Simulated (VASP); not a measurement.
# Ba2ScCuO4 (P4/mmm) in VASP: single point with PBEsol

Aim: the single point of Ba2ScCuO4 with PBEsol.

Program: VASP 6.6.1. These are calculated values, not measurements. Logs are shortened: lines on timing, memory, paths and dates and some standing lists are left out, and cuts for length are marked.

### 1 Starting point

The structure is tetragonal, space group P4/mmm (No. 123). The conventional cell has a = 4.177 Å, b = 4.177 Å, c = 8.079 Å, α = 90.00°, β = 90.00°, γ = 90.00°. Around Ba (site symmetry 4mm) lie 8 O at 2.81 to 2.97 Å. Sc (site symmetry 4/mmm) has 6 O at 2.09 to 2.22 Å as nearest neighbours. Cu (site symmetry 4/mmm) has 2 O at 1.82 Å as nearest neighbours. O (site symmetry mmm) has 2 Sc at 2.09 Å as nearest neighbours. Around O (site symmetry 4mm) lie 1 Cu at 1.82 Å.

The cell comes from a database or a generator and needn't be the stable form of this composition.

### 2 Single point, PBEsol

INCAR

```
PREC = Accurate
ENCUT = 520
EDIFF = 1E-6
ISMEAR = 0
SIGMA = 0.01
LREAL = F
LASPH = T
NELM = 80
ALGO = Normal
ISIF = 2
LWAVE = F
LCHARG = F
GGA = PS
NBANDS = 43
LUSENCCL = F
```

KPOINTS

```
Automatic mesh
0
Gamma
  2 2 1
```

POSCAR

```
Ba2ScCuO4
1.0
    4.1769560000      0.0000000000      0.0000000000
    0.0000000000      4.1769560000      0.0000000000
    0.0000000000      0.0000000000      8.0788570000
Ba Sc Cu O
2 1 1 4
Direct
    0.5000000000      0.5000000000      0.7679770000
    0.5000000000      0.5000000000      0.2320230000
    0.0000000000      0.0000000000      0.0000000000
    0.0000000000      0.0000000000      0.5000000000
    0.0000000000      0.5000000000      0.0000000000
    0.5000000000      0.0000000000      0.0000000000
    0.0000000000      0.0000000000      0.7246710000
    0.0000000000      0.0000000000      0.2753290000
```

Potentials or basis: VASP PAW PBE potentials, release 64 (Ba_sv, Sc_sv, Cu, O).

Launch:

```
$ cat potpaw_PBE.64/Ba_sv/POTCAR potpaw_PBE.64/Sc_sv/POTCAR potpaw_PBE.64/Cu/POTCAR potpaw_PBE.64/O/POTCAR > POTCAR
$ mpirun -np 1 vasp_std > vasp.out
```

OUTCAR:

```text
PREC = Accurate
   ENCUT = 520
   EDIFF = 1E-6
   ISMEAR = 0
   LREAL = F
   LASPH = T
   NELM = 80
   ISIF = 2
   GGA = PS

 ion  position               nearest neighbor table
   1  0.500  0.500  0.768-   5 2.81   6 2.81   6 2.81   5 2.81   7 2.97   7 2.97   7 2.97   7 2.97
                             3 3.50   3 3.50   3 3.50   3 3.50   4 3.66   4 3.66   4 3.66   4 3.66
   2  0.500  0.500  0.232-   5 2.81   6 2.81   6 2.81   5 2.81   8 2.97   8 2.97   8 2.97   8 2.97
                             3 3.50   3 3.50   3 3.50   3 3.50   4 3.66   4 3.66   4 3.66   4 3.66
   3  0.000  0.000  0.000-   5 2.09   6 2.09   5 2.09   6 2.09   7 2.22   8 2.22   1 3.50   2 3.50
                             1 3.50   1 3.50   2 3.50   2 3.50   1 3.50   2 3.50
   4  0.000  0.000  0.500-   7 1.82   8 1.82   1 3.66   2 3.66   1 3.66   2 3.66   1 3.66   2 3.66
                             1 3.66   2 3.66
   5  0.000  0.500  0.000-   3 2.09   3 2.09   1 2.81   2 2.81   1 2.81   2 2.81
   6  0.500  0.000  0.000-   3 2.09   3 2.09   1 2.81   1 2.81   2 2.81   2 2.81
   7  0.000  0.000  0.725-   4 1.82   3 2.22   1 2.97   1 2.97   1 2.97   1 2.97
   8  0.000  0.000  0.275-   4 1.82   3 2.22   2 2.97   2 2.97   2 2.97   2 2.97

  LATTYP: Found a simple tetragonal cell.
 ALAT       =     4.1769560000
 C/A-ratio  =     1.9341494141

  Lattice vectors:

 A1 = (   4.1769560000,   0.0000000000,   0.0000000000)
 A2 = (   0.0000000000,   4.1769560000,   0.0000000000)
 A3 = (   0.0000000000,   0.0000000000,   8.0788570000)

Analysis of symmetry for initial positions (statically):
=====================================================================
 Subroutine PRICEL returns:
 Original cell was already a primitive cell.

 Routine SETGRP: Setting up the symmetry group for a
 simple tetragonal supercell.

 Subroutine GETGRP returns: Found 16 space group operations
 (whereof 16 operations were pure point group operations)
 out of a pool of 16 trial point group operations.

The static configuration has the point symmetry D_4h.

Analysis of symmetry for dynamics (positions and initial velocities):
=====================================================================
 Subroutine PRICEL returns:
 Original cell was already a primitive cell.

 Routine SETGRP: Setting up the symmetry group for a
 simple tetragonal supercell.

 Subroutine GETGRP returns: Found 16 space group operations
 (whereof 16 operations were pure point group operations)
 out of a pool of 16 trial point group operations.

The dynamic configuration has the point symmetry D_4h.

 Subroutine INISYM returns: Found 16 space group operations
 (whereof 16 operations are pure point group operations),
 and found     1 'primitive' translations

[... 95 lines left out ...]
   NELECT =      66.0000    total number of electrons
   NUPDOWN=      -1.0000    fix difference up-down
   EMIN   =  10.00;   EMAX   =-10.00  energy-range for DOS
   EFERMI =   0.00;   METHOD = LEGACY
   ISMEAR =     0;   SIGMA  =   0.01  broadening in eV -4-tet -1-fermi 0-gaus
   EFERMI_NEDOS =   21; number of points for ismear=-14 and -15
   IALGO  =     38    algorithm
   IMIX   =      4    mixing-type and parameters
     AMIX     =   0.40;   BMIX     =  1.00
     AMIX_MAG =   1.60;   BMIX_MAG =  1.00
  volume/ion in A,a.u.               =      17.62       118.90
  Fermi-wavevector in a.u.,A,eV,Ry     =   1.271256  2.402325 21.988253  1.616091
  Thomas-Fermi vector in A             =   2.404199
   LORBIT       =      0    0 simple, 1 ext, 2 COOP (PROOUT), +10 PAW based schemes
   GGA     = PS    functional components
   LHFCALC =     F    Hartree Fock is set to
   AEXX    =    0.0000 exact exchange contribution
   IVDW    =     0    specifies the selected vdW correction
   LEPSILON=     F    determine dielectric tensor
   LRPA    =     F    only Hartree local field effects (RPA)
 non-spin polarized calculation
 Gauss-broadening in eV      SIGMA  =   0.01
  energy-cutoff  :      520.00
  volume of cell :      140.95
 maximum number of plane-waves:      3804
 NGX is ok and might be reduce to    32
   NGX = 15   NGY = 15   NGZ = 31

 number of electron      66.0000008 magnetization

 Free energy of the ion-electron system (eV)
  ---------------------------------------------------
  ext. energy  EPLUGINS =         0.00000000
  ---------------------------------------------------
  free energy    TOTEN  =       -56.22685251 eV

  energy without entropy =      -56.22685251  energy(sigma->0) =      -56.22685251

 E-fermi :   2.4343     XC(G=0): -10.0892

 val. band max:        2.3161435114   @ k =   0.5000   0.5000   0.0000
 cond. band min:       4.2821749736   @ k =   0.5000   0.0000   0.0000
 fundamental gap:      1.9660314621
 Fermi energy:         2.4343158444

 k-point     1 :       0.0000    0.0000    0.0000
  band No.  band energies     occupation
      1     -45.2564      2.00000
      2     -24.1490      2.00000
      3     -24.0252      2.00000
      4     -24.0252      2.00000
      5     -23.9140      2.00000
      6     -23.7660      2.00000
[... 127 lines left out ...]
     42       9.2498      0.00000
     43       9.2525      0.00000

------------------------ aborting loop because EDIFF is reached ----------------------------------------

  FORCE on cell =-STRESS in cart. coord.  units (eV):
  Direction    XX          YY          ZZ          XY          YZ          ZX
  --------------------------------------------------------------------------------------
  -------------------------------------------------------------------------------------
  Total       -2.7595720     -2.7595720     -5.1966588      0.0000000      0.0000000     -0.0000000
  in kB      -31.3676943    -31.3676943    -59.0697405      0.0000000      0.0000000     -0.0000000
  external PRESSURE =     -40.6017097 kB  Pullay stress =       0.0000000 kB

 VOLUME and BASIS-vectors are now :
 -----------------------------------------------------------------------------
  energy-cutoff  :      520.00
  volume of cell :      140.95
      direct lattice vectors                 reciprocal lattice vectors
     4.176956000  0.000000000  0.000000000     0.239408794  0.000000000  0.000000000
     0.000000000  4.176956000  0.000000000     0.000000000  0.239408794  0.000000000
     0.000000000  0.000000000  8.078857000     0.000000000  0.000000000  0.123779886

 POSITION                                       TOTAL-FORCE (eV/Angst)
 -----------------------------------------------------------------------------------
      2.08848      2.08848      6.20438         0.000000      0.000000      0.289974
      2.08848      2.08848      1.87448        -0.000000     -0.000000     -0.289974
      0.00000      0.00000      0.00000         0.000000     -0.000000      0.000000
      0.00000      0.00000      4.03943         0.000000     -0.000000      0.000000
      0.00000      2.08848      0.00000         0.000000     -0.000000      0.000000
      2.08848      0.00000      0.00000         0.000000     -0.000000      0.000000
      0.00000      0.00000      5.85451         0.000000     -0.000000     -0.433026
      0.00000      0.00000      2.22434         0.000000     -0.000000      0.433026
 -----------------------------------------------------------------------------------
    total drift:                                0.000000      0.000000     -0.000000

  FREE ENERGIE OF THE ION-ELECTRON SYSTEM (eV)
  ---------------------------------------------------
  free  energy   TOTEN  =       -56.2268525067 eV

  energy  without entropy=      -56.2268525067  energy(sigma->0) =      -56.22685251
```

OSZICAR:

```text
N       E                     dE             d eps       ncg     rms          rms(c)
DAV:   1     0.858373081225E+03    0.85837E+03   -0.28733E+04   258   0.163E+03
DAV:   2     0.994200985560E+02   -0.75895E+03   -0.72783E+03   258   0.468E+02
DAV:   3    -0.573769439660E+02   -0.15680E+03   -0.14966E+03   411   0.196E+02
DAV:   4    -0.694681153327E+02   -0.12091E+02   -0.11986E+02   420   0.594E+01
DAV:   5    -0.697688140451E+02   -0.30070E+00   -0.29947E+00   412   0.917E+00    0.256E+01
DAV:   6    -0.622691585477E+02    0.74997E+01   -0.11327E+02   388   0.108E+02    0.177E+01
DAV:   7    -0.562824680411E+02    0.59867E+01   -0.27583E+01   436   0.614E+01    0.676E+00
DAV:   8    -0.563424089621E+02   -0.59941E-01   -0.52626E+00   404   0.124E+01    0.284E+00
DAV:   9    -0.562277018853E+02    0.11471E+00   -0.40749E-01   420   0.808E+00    0.855E-01
DAV:  10    -0.562275866190E+02    0.11527E-03   -0.70940E-02   412   0.240E+00    0.455E-01
DAV:  11    -0.562273976800E+02    0.18894E-03   -0.32869E-02   412   0.277E+00    0.280E-01
DAV:  12    -0.562267409255E+02    0.65675E-03   -0.72175E-03   412   0.142E+00    0.871E-02
DAV:  13    -0.562268956963E+02   -0.15477E-03   -0.16438E-03   396   0.451E-01    0.566E-02
DAV:  14    -0.562268555772E+02    0.40119E-04   -0.28903E-04   396   0.233E-01    0.196E-02
DAV:  15    -0.562268530891E+02    0.24881E-05   -0.46217E-05   404   0.489E-02    0.818E-03
DAV:  16    -0.562268525067E+02    0.58243E-06   -0.70796E-06   324   0.278E-02
   1 F= -.56226853E+02 E0= -.56226853E+02  d E =-.634558E-63
```

stdout:

```text
Offloading initialized ...    1 GPUs detected
 POSCAR found type information on POSCAR BaScCuO
 POSCAR found :  4 types and       8 ions
 scaLAPACK will be used selectively (only on CPU)
 -----------------------------------------------------------------------------
|                                                                             |
|                                                                             |
|     You enforced a specific xc type in the INCAR file but a different       |
|     I HOPE YOU KNOW WHAT YOU ARE DOING!                                     |
|                                                                             |
 -----------------------------------------------------------------------------

 LDA part: xc-table for (Slater+PW92), standard interpolation
 POSCAR, INCAR and KPOINTS ok, starting setup
 FFT: planning ... GRIDC
 FFT: planning ... GRID_SOFT
 FFT: planning ... GRID
 WAVECAR not read
 entering main loop
```

It took 25 s on 1 × NVIDIA H100 80GB with 1 thread of AMD EPYC 7R13 (Zen 3), shared host; peak memory 1.2 GiB.

What came out:

```yaml
Free_energy: -56.2269 eV
Pressure: -4.1 GPa
Largest_force: 0.433 eV/Å
Band_gap_on_the_k_mesh: 1.97 eV, indirect (least direct gap 2.00 eV)
```

Forces on the atoms (eV/Å):
```
Ba   0.000  0.000  0.290
Ba   0.000  0.000 -0.290
Sc   0.000  0.000  0.000
Cu   0.000  0.000  0.000
O    0.000  0.000  0.000
O    0.000  0.000  0.000
O    0.000  0.000 -0.433
O    0.000  0.000  0.433
```

Levels at points of the mesh, in eV from the valence-band top:
| k point | band 30 | band 31 | band 32 | band 33 | band 34 | band 35 | band 36 | band 37 |
| --- | --- | --- | --- | --- | --- | --- | --- | --- |
| (0.00, 0.00, 0.00) | -0.59 | -0.59 | -0.23 | -0.23 | 2.19 | 3.23 | 3.44 | 3.75 |
| (0.50, 0.00, 0.00) | -1.25 | -1.13 | -0.54 | -0.03 | 1.97 | 3.33 | 4.03 | 5.05 |
| (0.50, 0.50, 0.00) | -0.94 | -0.54 | 0.00 | 0.00 | 2.53 | 2.53 | 3.87 | 4.30 |

Caveat: the k mesh is coarse (spacing up to 0.78 Å⁻¹), so the values aren't converged; the PAW data sets were made with another functional, which shifts forces and pressure a little; spin-orbit coupling is left out, which moves the levels of the heavy elements; an odd mesh through Γ misses points on the zone boundary, where band edges often lie.
